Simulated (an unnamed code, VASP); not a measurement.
# BiTeBr in two plane-wave programs, part 2 of 2

One calculation is typed for both programs; each brings its own data sets and cutoff. How far apart do they land?

VASP 6.6.1 and the unnamed code.

So far: The starting structure; VASP: zone-centre phonons, PBEsol with D3(BJ).

### Step 3. The unnamed code: zone-centre phonons, PBEsol with D3(BJ)

Level of this step: the unnamed code beside VASP: Kohn-Sham DFT, plane waves, PBEsol with D3(BJ) (unnamed code).

The unnamed code runs on its default PAW (the set named soft_2) files.

The same cell, functional, mesh and smearing now go to the unnamed code, which takes its cutoff from its data sets.

Input file input.yaml:

```yaml
crystal:
  lattice:
    - [4.2015126967, 0.0, 0.0]
    - [-2.1007563484, 3.6386167297, 0.0]
    - [0.0, 0.0, 6.2467915766]
  atoms:
    - { symbol: Bi, position: [0.0, 0.0, 0.0069424943] }
    - { symbol: Te, position: [0.3333333333, 0.6666666667, 0.2871186915] }
    - { symbol: Br, position: [0.6666666667, 0.3333333333, 0.7059388142] }
hamiltonian:
  xc: pbesol
  pseudopotentials: { kind: paw }
  dispersion: d3bj
kpoints:
  mp_grid: { grid: [6, 6, 4] }
scf:
  occupations: { method: gaussian, width: 0.03 }
phonons:
  method: dfpt
  qpoints: [[0, 0, 0]]
```

Launch:

```
$ dft run input.yaml --threads 4 --pin off --max-ram 9216MiB --backend cpu --events-out ev --progress --plain --runs-dir out
```

Numbers of over 12 decimals in the logs are rounded to 6 here.

Log:

```text
Engine: dft, x86_64-unknown-linux-gnu
Pseudopotentials: kind: paw
Pseudopotential: Bi, paw, valence charge 15, recommended cutoff 420 eV (normal), Bi.paw
Pseudopotential: Te, paw, valence charge 16, recommended cutoff 420 eV (normal), Te.paw
Pseudopotential: Br, paw, valence charge 7, recommended cutoff 420 eV (normal), Br.paw
Functional definition: PBEsol
  exchange = pbesol_x
  correlation = pbesol_c
Crystal: 3 atoms, lattice volume = 95.499 Å³
Basis set: ecut = 420 eV, 1851 PW (Γ), exchange–correlation on 60×60×90 points (8 copies of the dense FFT grid, shifted against one another)
Bands: 23, of which v1, the nominal top of the filled ones, is band 19 counted from 1 (18 counted from 0)
Symmetry: 6 space group operations
k-points: 47 of 144 (irreducible under 2 space group operations, time reversal used)
Non-local potential: Bi, projectors of the file, l = 0: 2, l = 1: 2, l = 2: 2, l = 3: 2
Non-local potential: Te, projectors of the file, l = 0: 2, l = 1: 2, l = 2: 2, l = 3: 2
Non-local potential: Br, projectors of the file, l = 0: 2, l = 1: 2, l = 2: 2
PAW form: soft (Blöchl's): semilocal exchange-correlation on the pseudo side does not see the compensation charge
PAW frozen core: Bi, regenerated for the run's functional, and the local potential with it (the file was generated under x = pbe(κ = 0.804, μ = 0.219515), c = pbe(β = 0.066725))
PAW frozen core: Te, regenerated for the run's functional, and the local potential with it (the file was generated under x = pbe(κ = 0.804, μ = 0.219515), c = pbe(β = 0.066725))
PAW frozen core: Br, regenerated for the run's functional, and the local potential with it (the file was generated under x = pbe(κ = 0.804, μ = 0.219515), c = pbe(β = 0.066725))
PAW one-centre angular grid: Bi, 590 points (default); XC on 64 Gauss nodes
PAW one-centre angular grid: Te, 590 points (default); XC on 64 Gauss nodes
PAW one-centre angular grid: Br, 110 points (default); XC on 64 Gauss nodes
Initial density: superposition of atomic densities (neutral atoms: chi_scale 0, normalization atom), corrected by the library's trained network
Initial wavefunctions: pseudopotential atomic-orbital guess
Functional: x = pbesol(κ = 0.804, μ = 0.123457), c = pbesol(β = 0.046)
SCF iter   1: F=—  HF=-21882.459571 eV  |F-HF|=—  |Δ(HF+E_count)|=         —  Δρ=2.01e-3  dr2=6.44e-3  ethr=1.77e-3  ⟨swp⟩=7.4  Hψ=5589  notcnv=0
preconditioner: auto → Resta (q_TF=auto, 2.340 Å⁻¹)  ε∞=4.2  [insulator: Δε(μ)=0.905 eV  Ē_g=8.992 eV  σ=0.030 eV  W_gap=1.00  n_scr=22 (ndim 8)  ℏωp=16.1 eV  f_vac=0.024  D(μ)=0.00/eV (n_scr^D=0)  ε∞_Penn≈4.2]
SCF iter   2: F=—  HF=-21882.456122 eV  |F-HF|=—  |Δ(HF+E_count)|=   3.45e-3  Δρ=1.10e-3  dr2=1.14e-3  ethr=1.69e-5  ⟨swp⟩=2.0  Hψ=2294  notcnv=0
SCF iter   3: F=—  HF=-21882.456095 eV  |F-HF|=—  |Δ(HF+E_count)|=   2.77e-5  Δρ=3.35e-4  dr2=1.20e-4  ethr=3.01e-6  ⟨swp⟩=2.0  Hψ=1739  notcnv=0
SCF iter   4: F=—  HF=-21882.456116 eV  |F-HF|=—  |Δ(HF+E_count)|=   2.18e-5  Δρ=1.34e-4  dr2=2.25e-5  ethr=3.17e-7  ⟨swp⟩=2.4  Hψ=1658  notcnv=0
SCF iter   5: F=—  HF=-21882.456128 eV  |F-HF|=—  |Δ(HF+E_count)|=   1.15e-5  Δρ=2.64e-5  dr2=8.32e-7  ethr=5.93e-8  ⟨swp⟩=3.0  Hψ=1974  notcnv=0
SCF iter   6: F=—  HF=-21882.456131 eV  |F-HF|=—  |Δ(HF+E_count)|=   3.05e-6  Δρ=1.15e-5  dr2=2.48e-7  ethr=2.19e-9  ⟨swp⟩=2.0  Hψ=1974  notcnv=0
SCF iter   7: F=—  HF=-21882.456131 eV  |F-HF|=—  |Δ(HF+E_count)|=   6.45e-8  Δρ=2.84e-6  dr2=1.16e-8  ethr=6.53e-10  ⟨swp⟩=2.0  Hψ=1504  notcnv=0
SCF iter   8: F=—  HF=-21882.456131 eV  |F-HF|=—  |Δ(HF+E_count)|=   1.76e-8  Δρ=7.60e-7  dr2=7.07e-10  ethr=3.05e-11  ⟨swp⟩=2.8  Hψ=1809  notcnv=0
SCF iter   9: F=—  HF=-21882.456131 eV  |F-HF|=—  |Δ(HF+E_count)|=  8.59e-10  Δρ=2.37e-7  dr2=7.40e-11  ethr=1.86e-12  ⟨swp⟩=2.0  Hψ=1974  notcnv=0
SCF iter  10: F=-21882.456131 eV  HF=-21882.456131 eV  |F-HF|=1.46e-11  |Δ(HF+E_count)|=  7.28e-12  Δρ=6.37e-8  dr2=4.89e-12  ethr=1.00e-12  ⟨swp⟩=7.0  Hψ=5825  notcnv=0
SCF 1 converged in 10 iterations: F = -21882.456131 eV  dr2 = 4.89e-12
  greatest PAW one-centre occupation: 0.998 electrons in one spin orbital (limit 2), on the Te atom at site 1 (counted from 0), in its partial waves of l = 2
DFPT response loops at Γ: preconditioner auto → Resta (q_TF=auto, 2.340 Å⁻¹)  ε∞=8.1 (no band partly filled); β = 1.00, the filter's whole step (`scf.mixing.beta` (0.50) is not read by the response loops at its default; to damp them type it under 1.00, their step now; it binds the ground state too); Broyden in place of MSR1
SCF converged after 10 iterations
Free energy (F): -21882.456131 eV
Harris-Foulkes:  -21882.456131 eV  (|F-HF|=1.46e-11)
Internal energy: -21882.456131 eV  (E = F + TS)
E sigma→0 (E₀):  -21882.456131 eV
Fermi energy:    8.109695 eV
--- Per-component energies (eV) ---
  E_band       = -403.843723
  E_kinetic    = 616.575818
  E_local      = -3360.561801  (includes V_loc(G=0)·N_el)
  E_nonlocal   = 326.321312
  E_hartree    = 1522.762522
  E_xc         = -536.041855
  E_vxc        = -353.127005  (∫ρ·V_xc dr)
  E_paw        = -17296.517796  (= ΣΔE_a)
  E_vpaw       = -678.576422  (= ΣTr[D̂ρ^β])
  E_aug_tail   = -0.000660  (compensation charges beyond the density's cutoff)
  E_ewald      = -3154.455122
  E_disp       = -1.095387  (pairwise vdW)
  E_core_change = 0.556838  (= ΣΔE_core)
  E_smearing   = -0.000000  (= −TS)
  E_closure    = -0.000000  (closes the sum)
  Σ components = -21882.456131   (vs F -21882.456131, Δ=0.00e0)
--- Band table (eV; the first three rows and the last of 47) ---
  k-point 0: bands = [... 15 lower, 5.3143, 6.4411, 6.6889, 6.6889, 9.2333, 9.8923, 9.8923, 13.9017]
  k-point 1: bands = [... 15 lower, 5.2914, 6.7965, 6.7965, 7.0571, 8.9732, 9.6692, 9.6692, 13.4187]
  k-point 2: bands = [... 15 lower, 5.2705, 6.9129, 6.9129, 7.6493, 8.5701, 9.4485, 9.4485, 13.0259]
  k-point 46: bands = [... 15 lower, 4.2724, 5.1306, 6.1153, 6.8616, 9.6756, 10.5210, 11.0648, 12.4758]
--- Phonons (Γ-DFPT): 6 representative perturbations + reference, on 47 of 144 k-points (Σ response iterations 19) ---
  k mesh reduced under 2 symmetry operations, with k and −k counted as one. Each operation leaves every solved perturbation unchanged. A smaller set is not used because it would not reduce the number of displacements times k-points to solve
  ASR residual: 6.411e-5 → 0.000e0 eV/Å²; symmetrization residual: 2.873e-5 eV/Å²
  pairwise dispersion correction: d3bj (s6 = 1.0, s8 = 2.9491, a1 = 0.4466, a2_bohr = 6.1742), with the weights of each atom's references fixed at the reference crystal's, and the forces and stress that the weights' published response gives there kept as a pressure on the atom's counted neighbours (hamiltonian.dispersion)
  ASR residual per site (eV/Å²): 6.41e-5 4.79e-5 7.90e-6
  Γ frequencies (cm⁻¹): 0.00 0.00 0.00 80.39 80.39 114.76 119.70 119.70 164.48
  non-analytic LO–TO correction: not included (Born effective charges unavailable; polar crystals: no LO–TO splitting at Γ)
--- Phonons (arbitrary-q DFPT): 1 explicit q-point ---
  q = [0, 0, 0] (of the zone-centre solve; hermiticity 5.99e-6, symmetrization 1.35e-6): -0.00 0.00 0.00 80.39 80.39 114.76 119.70 119.70 164.48
  sum rule: each row above includes the acoustic sum rule's correction from the zone centre's row sums; it moved no ω² by more than (0.32 cm⁻¹)²
```

The job ended after 7.3 s (4 threads of AMD EPYC 9R45 (Zen 5), shared host; peak memory 0.8 GiB; 26 s of CPU time).

### Step 4. Side by side

Known differences besides the PAW data sets themselves: the data sets hold 38 valence electrons in the unnamed code (default PAW (the set named soft_2) files) and 28 in VASP; the cutoff is 420 eV in the unnamed code and 450 eV in VASP; the unnamed code makes its cores anew for this functional, VASP keeps those of its PBE data sets; VASP leaves aspherical gradient terms in its spheres out (LASPH is not set), the unnamed code keeps them; the unnamed code takes the dispersion share of the force constants at frozen C6 weights, VASP differentiates the full forces; VASP uses finite displacements, the unnamed code perturbation theory. Total energies have different zeros and are not compared.

The two programs side by side:

| quantity | unnamed code | VASP | difference |
| --- | --- | --- | --- |
| mode 4 to 5 (cm⁻¹) | 80.4 | 80.8 | -0.52 % |
| mode 6 (cm⁻¹) | 114.8 | 115.0 | -0.19 % |
| mode 7 to 8 (cm⁻¹) | 119.7 | 120.1 | -0.35 % |
| mode 9 (cm⁻¹) | 164.5 | 165.0 | -0.34 % |

### Step 5. Results

- difference in mode 4 to 5 (zone-centre phonons, PBEsol with D3(BJ)): -0.52 %

In words: The difference in mode 4 to 5 is -0.52 % (zone-centre phonons, PBEsol with D3(BJ)), within the 3 % picked in this series as the mark of a large difference. Differences of this kind measure data sets and numerical settings, not the functional's error against experiment.

[Lines on the potential files, build, host, timing and source positions are cut from VASP's logs without a mark.]

[Logs are printed without paths, hosts, clocks, repeated set-up lines and the standing remarks that a program may print on its own settings, such as how far it seeks lower states.]

[Hosts, paths, dates, database ids (printed as entryN), source tags and the programs' standing remarks are cut or masked in the printed files.]
